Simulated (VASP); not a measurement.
# NiTe2 (Melonite): the relaxed cell at several levels, part 3 of 4

Which functional gives the lattice of NiTe2 (Melonite) as experiment finds it, and is a dearer one worth its cost? LASPH is on for some levels and off for others; the table marks which. The start is a cell from a database of measured crystal structures.

VASP 6.6.1, plane waves and PAW; the level of theory is named at each step.

Still holding for the runs below: The k-mesh is coarse for a metal.

So far. Step 3 (Relaxation with PBEsol): It ends at 21.85 Å³/atom, -4.1 % from the start, with -0.01 GPa left. The conventional cell has a = 3.830 and c = 5.160 Å. Step 4 (Relaxation with r2SCAN): It ends at 23.14 Å³/atom, +1.5 % from the start, with 0.04 GPa left. The conventional cell has a = 3.855 and c = 5.392 Å.

The database entry behind the starting cell differs from later determinations by our own check (c about 0.7 % long), so it need not match the best structure at ambient conditions.

## Step 5: Relaxation with r2SCAN + rVV10

This step: r2SCAN with rVV10, spin-polarised from a ferromagnetic start (one magnetic atom a cell); plane waves and PAW (Ni, Te) (VASP 6.6.1).

LUSE_VDW switches on a nonlocal correlation term for dispersion.

Input file INCAR:

```
SYSTEM = NiTe2
PREC = Accurate
ENCUT = 520
EDIFF = 1E-06
NELM = 100
ISMEAR = -1
SIGMA = 0.05
LREAL = .FALSE.
ALGO = Normal
METAGGA = R2SCAN
LUSE_VDW = .TRUE.
IVDW_NL = 2
BPARAM = 11.95
CPARAM = 0.0093
LASPH = .TRUE.
NBANDS = 18
ISPIN = 2
MAGMOM = 1 0 0
LMAXMIX = 4
LORBIT = 11
LWAVE = .FALSE.
LCHARG = .FALSE.
KPAR = 4
IBRION = 2
NSW = 60
ISIF = 3
EDIFFG = -0.01
```

Input file POSCAR:

```
NiTe2
1.0
    3.8610000000      0.0000000000      0.0000000000
   -1.9305000000      3.3437240840      0.0000000000
    0.0000000000      0.0000000000      5.2970000000
Ni Te
1 2
Direct
    0.0000000000      0.0000000000      0.0000000000
    0.3333333333      0.6666666667      0.2500000000
    0.6666666667      0.3333333333      0.7500000000
```

Input file KPOINTS:

```
Automatic mesh
0
Gamma
7 7 4
0 0 0
```

PAW data sets: Ni and Te (PBE family, release 64).

Run with:

```sh
$ mpirun -np 4 vasp_std
```

What it wrote:

```text
[banner, memory and clock lines left out]
running    4 mpi-ranks, on    1 nodes
[...]
|                                                                             |
|               ----> ADVICE to this user running VASP <----                  |
|                                                                             |
|     You have switched on vdW-DFT.                                           |
|     This routine was written and supplied by Jiri Klimes. We recommend      |
|     that you carefully read and cite the following publications:            |
|       J. Klimes, D.R. Bowler, A. Michelides                                 |
|          J. Phys.: Cond Matt. 22 022201 (2010)                              |
|       J. Klimes, D.R. Bowler, A. Michelides                                 |
|          Phys. Rev. B. 83, 195131 (2011)                                    |
|     and references therein.                                                 |
|                                                                             |

[...]
Total rVV10 correction in eV:      0.5356843    29.8114334
Total rVV10 correction in eV:      0.5356843    29.8114334
Total rVV10 correction in eV:      0.5356843    29.8114334
Total rVV10 correction in eV:      0.5356744    29.8114334
Total rVV10 correction in eV:      0.5356744    29.8114334
Total rVV10 correction in eV:      0.5356744    29.8114334
Total rVV10 correction in eV:      0.5356744    29.8114334
   1 F= -.62959821E+02 E0= -.62954756E+02  d E =-.629598E+02  mag=     0.0006
[... from here on, the cycles between the ionic steps are left out ...]
   2 F= -.62962043E+02 E0= -.62957210E+02  d E =-.222188E-02  mag=     0.0000
   3 F= -.62964723E+02 E0= -.62959794E+02  d E =-.490165E-02  mag=     0.0000
   4 F= -.62964720E+02 E0= -.62959795E+02  d E =-.489959E-02  mag=     0.0000
   5 F= -.62965447E+02 E0= -.62960614E+02  d E =-.726307E-03  mag=    -0.0000
   6 F= -.62965809E+02 E0= -.62961108E+02  d E =-.108865E-02  mag=    -0.0000
   7 F= -.62965954E+02 E0= -.62961241E+02  d E =-.144705E-03  mag=    -0.0000
   8 F= -.62965954E+02 E0= -.62961239E+02  d E =-.144561E-03  mag=     0.0000
   9 F= -.62966088E+02 E0= -.62961369E+02  d E =-.134200E-03  mag=    -0.0000
  10 F= -.62966137E+02 E0= -.62961419E+02  d E =-.183058E-03  mag=     0.0000
[...]
reached required accuracy - stopping structural energy minimisation
```

Wall time 13 min (4 MPI ranks of AMD EPYC 7R43, shared host); peak memory 1.6 GiB; 51 min of CPU time.

Parts of OUTCAR (step 5):

```text
  Total        0.0126492      0.0126492      0.0111415      0.0000000      0.0000000      0.0000000
  in kB        0.2980115      0.2980115      0.2624906      0.0000000      0.0000000      0.0000000
  external PRESSURE =       0.2861712 kB  Pullay stress =       0.0000000 kB

 POSITION                                       TOTAL-FORCE (eV/Angst)
 -----------------------------------------------------------------------------------
      0.00000      0.00000      0.00000        -0.000000      0.000000      0.000000
     -0.00000      2.22174      1.30506         0.000000     -0.000000     -0.003579
      1.92408      1.11087      3.99772        -0.000000      0.000000      0.003579
 -----------------------------------------------------------------------------------
    total drift:                                0.000000      0.000000      0.000000

  FREE ENERGIE OF THE ION-ELECTRON SYSTEM (eV)
  ---------------------------------------------------
  free  energy   TOTEN  =       -62.9661367534 eV

  energy  without entropy=      -62.9567014649  energy(sigma->0) =      -62.96141911

 magnetization (x)
# of ion       s       p       d       tot
------------------------------------------
    1        0.000   0.000   0.000   0.000
    2       -0.000  -0.000   0.000  -0.000
    3       -0.000  -0.000   0.000  -0.000
--------------------------------------------------
tot          0.000   0.000   0.000   0.000

[... 2 parts as in an earlier step ...]

[... 2 further parts left out ...]
[key lines of the parts left out:]
E-fermi :   8.0329
```

Step by step:

| step | energy less that of the first step (eV) | largest force (eV/Å) | pressure (GPa) | volume (Å³) |
| --- | --- | --- | --- | --- |
| 1 | 0.0000 | 0.2314 | -1.15 | 68.38 |
| 2 | -0.0022 | 0.0344 | 1.27 | 66.78 |
| 3 | -0.0049 | 0.0811 | 0.15 | 67.45 |
| 4 | -0.0049 | 0.0789 | 0.21 | 67.43 |
| 5 | -0.0056 | 0.0460 | 0.18 | 67.58 |
| 6 | -0.0060 | 0.0044 | 0.09 | 67.81 |
| 7 | -0.0061 | 0.0118 | -0.12 | 68.01 |
| 8 | -0.0061 | 0.0140 | -0.15 | 68.04 |
| 9 | -0.0063 | 0.0089 | -0.05 | 68.02 |
| 10 | -0.0063 | 0.0036 | 0.03 | 68.00 |

| conventional cell, symmetrised | before | after | change |
| --- | --- | --- | --- |
| a (Å) | 3.861 | 3.848 | -0.3 % |
| b (Å) | 3.861 | 3.848 | -0.3 % |
| c (Å) | 5.297 | 5.303 | +0.1 % |
| volume (Å³/atom) | 22.79 | 22.67 | -0.6 % |

The atoms that moved most (Å, as changes of fractional coordinates times the final cell):

| atom | dx | dy | dz | length |
| --- | --- | --- | --- | --- |
| Te2 | 0.000 | 0.000 | -0.021 | 0.021 |
| Te3 | 0.000 | 0.000 | 0.021 | 0.021 |

The relaxed structure:

```xyz
3
Lattice="3.8482 0.0000 0.0000 -1.9241 3.3326 0.0000 0.0000 0.0000 5.3028" Properties=species:S:1:pos:R:3 pbc="T T T"
Ni    0.0000    0.0000    0.0000
Te    0.0000    2.2217    1.3051
Te    1.9241    1.1109    3.9977
```

It ends at 22.67 Å³/atom, -0.6 % from the start, with 0.03 GPa left. The conventional cell has a = 3.848 and c = 5.303 Å. Against plain r2SCAN, the dispersion term moves a by -0.2 % and c by -1.7 %.

## Step 6: Relaxation with optB86b-vdW

This step: optB86b-vdW, spin-polarised from a ferromagnetic start (one magnetic atom a cell); plane waves and PAW (Ni, Te) (VASP 6.6.1).

optB86b-vdW pairs nonlocal correlation with a less repulsive exchange of B86b form.

Edit INCAR of step 5 so:

```diff
@@ -9,7 +9,7 @@
 ALGO = Normal
-METAGGA = R2SCAN
+GGA = MK
+AGGAC = 0
 LUSE_VDW = .TRUE.
-IVDW_NL = 2
-BPARAM = 11.95
-CPARAM = 0.0093
+PARAM1 = 0.1234
+PARAM2 = 1
 LASPH = .TRUE.
```

POSCAR is that of step 5.

KPOINTS is that of step 5.

Run with:

```sh
$ mpirun -np 4 vasp_std
```

What it wrote:

```text
[banner, memory and clock lines left out]
running    4 mpi-ranks, on    1 nodes
[...]
[... a notice as in an earlier step ...]

 [... a notice as in an earlier step ...]

 LDA part: xc-table for (Slater+PW92), standard interpolation
 POSCAR, INCAR and KPOINTS ok, starting setup
[...]
entering main loop
       N       E                     dE             d eps       ncg     rms          rms(c)
DAV:   1     0.121726163360E+03    0.12173E+03   -0.87576E+03  2016   0.110E+03
DAV:   2     0.121192571320E+01   -0.12051E+03   -0.11546E+03  2128   0.231E+02
DAV:   3    -0.690302635478E+01   -0.81150E+01   -0.79002E+01  2488   0.664E+01
DAV:   4    -0.710521267301E+01   -0.20219E+00   -0.20151E+00  2590   0.965E+00
[...]
DAV:  15    -0.629227133301E+01    0.38001E-05   -0.14391E-05  2972   0.437E-02    0.279E-02
DAV:  16    -0.629227031183E+01    0.10212E-05   -0.36956E-06  2058   0.249E-02    0.434E-03
DAV:  17    -0.629227051954E+01   -0.20771E-06   -0.94966E-07  1090   0.826E-03
[...]
6 F= -.62929533E+01 E0= -.62876905E+01  d E =-.682827E-03  mag=    -0.0000
   7 F= -.62930079E+01 E0= -.62877046E+01  d E =-.545092E-04  mag=     0.0000
   8 F= -.62929788E+01 E0= -.62876569E+01  d E =-.254113E-04  mag=    -0.0000
   9 F= -.62929965E+01 E0= -.62876814E+01  d E =-.431705E-04  mag=    -0.0000
  10 F= -.62930034E+01 E0= -.62876917E+01  d E =-.500403E-04  mag=     0.0000
  11 F= -.62930062E+01 E0= -.62876978E+01  d E =-.528478E-04  mag=    -0.0000
  12 F= -.62930069E+01 E0= -.62877000E+01  d E =-.535654E-04  mag=     0.0000
  13 F= -.62931123E+01 E0= -.62877977E+01  d E =-.105342E-03  mag=    -0.0000
  14 F= -.62928579E+01 E0= -.62875352E+01  d E =0.149035E-03  mag=     0.0000
  15 F= -.62930982E+01 E0= -.62877847E+01  d E =-.912942E-04  mag=    -0.0000
  16 F= -.62931155E+01 E0= -.62878036E+01  d E =-.108576E-03  mag=     0.0000
  17 F= -.62931151E+01 E0= -.62878039E+01  d E =-.108237E-03  mag=    -0.0000
  18 F= -.62931137E+01 E0= -.62878026E+01  d E =-.106801E-03  mag=     0.0000
  19 F= -.62931126E+01 E0= -.62878012E+01  d E =-.105697E-03  mag=     0.0000
  20 F= -.62931611E+01 E0= -.62878333E+01  d E =-.485065E-04  mag=    -0.0000
  21 F= -.62932519E+01 E0= -.62878826E+01  d E =-.139243E-03  mag=    -0.0000
[...]
reached required accuracy - stopping structural energy minimisation
```

It took 12 min on 4 MPI ranks; peak memory 1.9 GiB; 49 min of CPU time.

OUTCAR, selected parts (step 6):

```text
  Total       -0.0050885     -0.0050885     -0.0203504      0.0000000      0.0000000      0.0000000
  in kB       -0.1200623     -0.1200623     -0.4801620      0.0000000      0.0000000      0.0000000
  external PRESSURE =      -0.2400956 kB  Pullay stress =       0.0000000 kB

 POSITION                                       TOTAL-FORCE (eV/Angst)
 -----------------------------------------------------------------------------------
     -1.92987      3.34264      0.00000        -0.000000     -0.000000      0.000000
     -0.00000      2.22843      1.31833        -0.000000      0.000000      0.006528
      1.92987      1.11421      3.94484         0.000000     -0.000000     -0.006528
 -----------------------------------------------------------------------------------
    total drift:                               -0.000000      0.000000     -0.000000

  FREE ENERGIE OF THE ION-ELECTRON SYSTEM (eV)
  ---------------------------------------------------
  free  energy   TOTEN  =        -6.2932518516 eV

  energy  without entropy=       -6.2825132741  energy(sigma->0) =       -6.28788256

 magnetization (x)
# of ion       s       p       d       tot
------------------------------------------
    1        0.000  -0.000   0.000   0.000
    2       -0.000  -0.000  -0.000  -0.000
    3       -0.000  -0.000  -0.000  -0.000
--------------------------------------------------
tot          0.000  -0.000   0.000  -0.000

[... 2 parts as in an earlier step ...]

[... 2 further parts left out ...]
[key lines of the parts left out:]
E-fermi :   8.0718
```

It ends at 22.63 Å³/atom, -0.7 % from the start, with -0.02 GPa left. The conventional cell has a = 3.860 and c = 5.263 Å.

## Step 7: Relaxation with PBEsol + D3(BJ)

This step: PBEsol with D3(BJ), spin-polarised from a ferromagnetic start (one magnetic atom a cell); plane waves and PAW (Ni, Te) (VASP 6.6.1).

A dispersion term adds the long-range attraction that semilocal functionals lack. D3 with Becke-Johnson damping keeps a finite attraction at short range.

Edit INCAR of step 6 so:

```diff
@@ -9,8 +9,4 @@
 ALGO = Normal
-GGA = MK
-AGGAC = 0
-LUSE_VDW = .TRUE.
-PARAM1 = 0.1234
-PARAM2 = 1
-LASPH = .TRUE.
+GGA = PS
+IVDW = 12
 NBANDS = 18
```

POSCAR is that of step 6.

KPOINTS is that of step 6.

Run with:

```sh
$ mpirun -np 4 vasp_std
```

What it wrote:

```text
[... set-up lines as in an earlier step ...]
 entering main loop
       N       E                     dE             d eps       ncg     rms          rms(c)
[... 17 cycles as in an earlier step ...]
   1 F= -.15338612E+02 E0= -.15333393E+02  d E =-.153386E+02  mag=     0.0001
[... from here on, the cycles between the ionic steps are left out ...]
   2 F= -.15351560E+02 E0= -.15346489E+02  d E =-.129486E-01  mag=    -0.0000
   3 F= -.15445307E+02 E0= -.15440257E+02  d E =-.106695E+00  mag=     0.0000
   4 F= -.15445307E+02 E0= -.15440256E+02  d E =-.106696E+00  mag=    -0.0000
   5 F= -.15456583E+02 E0= -.15450998E+02  d E =-.112759E-01  mag=    -0.0000
   6 F= -.15467501E+02 E0= -.15461723E+02  d E =-.221931E-01  mag=     0.0000
   7 F= -.15467820E+02 E0= -.15462045E+02  d E =-.225125E-01  mag=     0.0000
   8 F= -.15467833E+02 E0= -.15462061E+02  d E =-.225256E-01  mag=     0.0000
   9 F= -.15467966E+02 E0= -.15462231E+02  d E =-.132497E-03  mag=    -0.0000
  10 F= -.15468176E+02 E0= -.15462424E+02  d E =-.343287E-03  mag=     0.0000
  11 F= -.15468365E+02 E0= -.15462660E+02  d E =-.188236E-03  mag=    -0.0000
 trial-energy change:   -0.000188  1 .order   -0.000185   -0.000288   -0.000083
 step:   1.6957(harm=  1.6957)  dis= 0.00210  next Energy=   -15.468379 (dE=-0.202E-03)
 reached required accuracy - stopping structural energy minimisation
```

It took 2.5 min on 4 MPI ranks; peak memory 0.99 GiB.

Parts of OUTCAR (step 7):

```text
 Edisp (eV)   -1.49436

 Edisp (eV)   -1.49509

  Total       0.00961     0.00961    -0.02216     0.00000     0.00000     0.00000
  in kB       0.24728     0.24728    -0.57017     0.00000     0.00000     0.00000
  external pressure =       -0.03 kB  Pullay stress =        0.00 kB

 POSITION                                       TOTAL-FORCE (eV/Angst)
 -----------------------------------------------------------------------------------
     -1.89114      3.27556      5.02719        -0.000000     -0.000000      0.000000
     -0.00000      2.18370      1.29690         0.000000     -0.000000     -0.007064
      1.89114      1.09185      3.73029        -0.000000      0.000000      0.007064
 -----------------------------------------------------------------------------------
    total drift:                               -0.000000      0.000000      0.000000

  FREE ENERGIE OF THE ION-ELECTRON SYSTEM (eV)
  ---------------------------------------------------
  free  energy   TOTEN  =       -15.4683646055 eV

  energy  without entropy=      -15.4569545868  energy(sigma->0) =      -15.46265960

 magnetization (x)
# of ion       s       p       d       tot
------------------------------------------
    1       -0.000  -0.000  -0.000  -0.000
    2        0.000   0.000   0.000   0.000
    3        0.000   0.000   0.000   0.000
--------------------------------------------------
tot         -0.000  -0.000  -0.000  -0.000

[... 2 parts as in an earlier step ...]

[... 2 further parts left out ...]
[key lines of the parts left out:]
E-fermi :   9.2881
```

After so large a change of volume the plane waves of the start cell no longer fit, so the final stress carries a basis-set error.

It ends at 20.76 Å³/atom, -8.9 % from the start, with 0.00 GPa left. The conventional cell has a = 3.782 and c = 5.027 Å. Against plain PBEsol, the dispersion term moves a by -1.2 % and c by -2.6 %.

## Step 8: Starting orbitals for the hybrid

This step: LDA, spin-polarised from a ferromagnetic start (one magnetic atom a cell); plane waves and PAW (Ni, Te) (VASP 6.6.1).

A hybrid converges badly from random orbitals, so a cheap semilocal run writes a WAVECAR on the same mesh first.

Input file INCAR:

```
SYSTEM = NiTe2
PREC = Accurate
ENCUT = 520
EDIFF = 1E-05
NELM = 100
ISMEAR = -1
SIGMA = 0.05
LREAL = .FALSE.
ALGO = Normal
GGA = CA
NBANDS = 18
ISPIN = 2
MAGMOM = 1 0 0
LMAXMIX = 4
LORBIT = 11
LWAVE = .TRUE.
LCHARG = .FALSE.
KPAR = 4
```

POSCAR is that of step 7.

Input file KPOINTS:

```
Automatic mesh
0
Gamma
4 4 3
0 0 0
```

Run with:

```sh
$ mpirun -np 4 vasp_std
```

What it wrote:

```text
[banner, memory and clock lines left out]
running    4 mpi-ranks, on    1 nodes
 distrk:  each k-point on    1 cores,    4 groups
 distr:  one band on    1 cores,    1 groups

 POSCAR found type information on POSCAR NiTe
 POSCAR found :  2 types and       3 ions
 [... a notice as in an earlier step ...]

 LDA part: xc-table for (Slater(with rela. corr.)+CA(PZ))
 , standard interpolation
 POSCAR, INCAR and KPOINTS ok, starting setup
 FFT: planning ... GRIDC
 FFT: planning ... GRID_SOFT
 FFT: planning ... GRID
 WAVECAR not read
 entering main loop
       N       E                     dE             d eps       ncg     rms          rms(c)
DAV:   1     0.111228026190E+03    0.11123E+03   -0.88204E+03   648   0.110E+03
DAV:   2    -0.812557807948E+01   -0.11935E+03   -0.11411E+03   706   0.229E+02
DAV:   3    -0.159660991895E+02   -0.78405E+01   -0.76632E+01   768   0.659E+01
DAV:   4    -0.161647188245E+02   -0.19862E+00   -0.19815E+00   824   0.995E+00
DAV:   5    -0.161690256596E+02   -0.43068E-02   -0.43066E-02   796   0.152E+00    0.157E+01
DAV:   6    -0.214963761452E+02   -0.53274E+01   -0.45566E+01   712   0.120E+02    0.234E+01
DAV:   7    -0.153355081714E+02    0.61609E+01   -0.10111E+01   838   0.687E+01    0.645E+00
DAV:   8    -0.151765841273E+02    0.15892E+00   -0.29577E+00   854   0.306E+01    0.502E+00
DAV:   9    -0.150275479727E+02    0.14904E+00   -0.93601E-01   776   0.153E+01    0.205E+00
DAV:  10    -0.150282013390E+02   -0.65337E-03   -0.27772E-02   710   0.123E+00    0.156E+00
DAV:  11    -0.150256383557E+02    0.25630E-02   -0.38442E-03   784   0.101E+00    0.816E-01
DAV:  12    -0.150253655136E+02    0.27284E-03   -0.91097E-04   912   0.300E-01    0.366E-01
DAV:  13    -0.150252818220E+02    0.83692E-04   -0.76943E-05   762   0.874E-02    0.219E-01
DAV:  14    -0.150251574386E+02    0.12438E-03   -0.13926E-04   820   0.210E-01    0.931E-02
DAV:  15    -0.150251380739E+02    0.19365E-04   -0.40960E-05   688   0.867E-02    0.339E-02
DAV:  16    -0.150251361607E+02    0.19132E-05   -0.78290E-06   392   0.309E-02
   1 F= -.15025136E+02 E0= -.15017441E+02  d E =-.153901E-01  mag=     0.0000
 writing wavefunctions
```

Elapsed: 10 s, on 4 MPI ranks; peak memory 0.61 GiB; 38 s of CPU time.

OUTCAR, selected parts (step 8):

```text
   k-points           NKPTS =      9   k-points in BZ     NKDIM =      9   number of bands    NBANDS=     18

   NELECT =      22.0000    total number of electrons

 E-fermi :   7.7150

 spin component 1
 k-point     1 :       0.0000    0.0000    0.0000
  band No.  band energies     occupation
    ...
      4       4.2378      1.00000
      5       4.2378      1.00000
      6       5.7036      1.00000
      7       5.7036      1.00000
      8       6.1507      1.00000
      9       8.0978      0.00047
     10       8.0978      0.00047
     11       8.7283      0.00000
     12       8.7283      0.00000
     13      10.0505      0.00000
    ...

 k-point     2 :       0.2500    0.0000    0.0000
  band No.  band energies     occupation
    ...
      7       5.4316      1.00000
      8       5.7993      1.00000
      9       6.2757      1.00000
     10       6.6001      1.00000
     11       7.1717      0.99998
     12       9.1762      0.00000
     13       9.6314      0.00000
     14      11.7842      0.00000
     15      14.3203      0.00000
     16      14.4970      0.00000
    ...

  Total       -2.0522069     -2.0522069     -2.2456749      0.0000000     -0.0000000     -0.0000000
  in kB      -48.0807806    -48.0807806    -52.6135074      0.0000000     -0.0000000     -0.0000000
  external PRESSURE =     -49.5916895 kB  Pullay stress =       0.0000000 kB

 POSITION                                       TOTAL-FORCE (eV/Angst)
 -----------------------------------------------------------------------------------
      0.00000      0.00000      0.00000        -0.000000      0.000000      0.000000
     -0.00000      2.22915      1.32425        -0.000000     -0.000000     -0.503504
      1.93050      1.11457      3.97275         0.000000      0.000000      0.503504
 -----------------------------------------------------------------------------------
    total drift:                                0.000000      0.000000     -0.000000

  FREE ENERGIE OF THE ION-ELECTRON SYSTEM (eV)
  ---------------------------------------------------
  free  energy   TOTEN  =       -15.0251361607 eV

  energy  without entropy=      -15.0097460862  energy(sigma->0) =      -15.01744112

 magnetization (x)
# of ion       s       p       d       tot
------------------------------------------
    1       -0.000  -0.000  -0.000  -0.000
    2        0.000   0.000   0.000   0.000
    3        0.000   0.000   0.000   0.000
--------------------------------------------------
tot          0.000   0.000  -0.000  -0.000

[... 5 parts as in an earlier step ...]

[... 16 further parts left out ...]
```

At this level the cell is under a tension of 5.0 GPa, so at these settings it is away from equilibrium.

This step gave:

| Property | Result |
| --- | --- |
| SCF cycles | 16 |
| irreducible k-points | 9 |
| free energy (TOTEN) | -15.03 eV |
| energy at zero smearing | -15.02 eV |
| Fermi energy | 7.715 eV |
| pressure | -4.959 GPa |

Force by atom:

| atom | x (eV/Å) | y (eV/Å) | z (eV/Å) | size |
| --- | --- | --- | --- | --- |
| Ni1 | 0.000 | 0.000 | 0.000 | 0.000 |
| Te2 | 0.000 | 0.000 | -0.504 | 0.504 |
| Te3 | 0.000 | 0.000 | 0.504 | 0.504 |

(Continued in part 4 of 4.)

[Lines on the potential files, build, host, timing and source positions are cut from VASP's logs without a mark.]

[Logs are printed without paths, hosts, clocks, repeated set-up lines and the standing remarks that a program may print on its own settings, such as how far it seeks lower states.]

[Hosts, paths, dates, database ids (printed as entryN), source tags and the programs' standing remarks are cut or masked in the printed files.]

[A measured line is paired with the nearest computed mode of its activity, which favours agreement.]

[In band tables of VASP the shares of atoms and orbitals are scaled to a sum of 1 inside the atoms' spheres.]
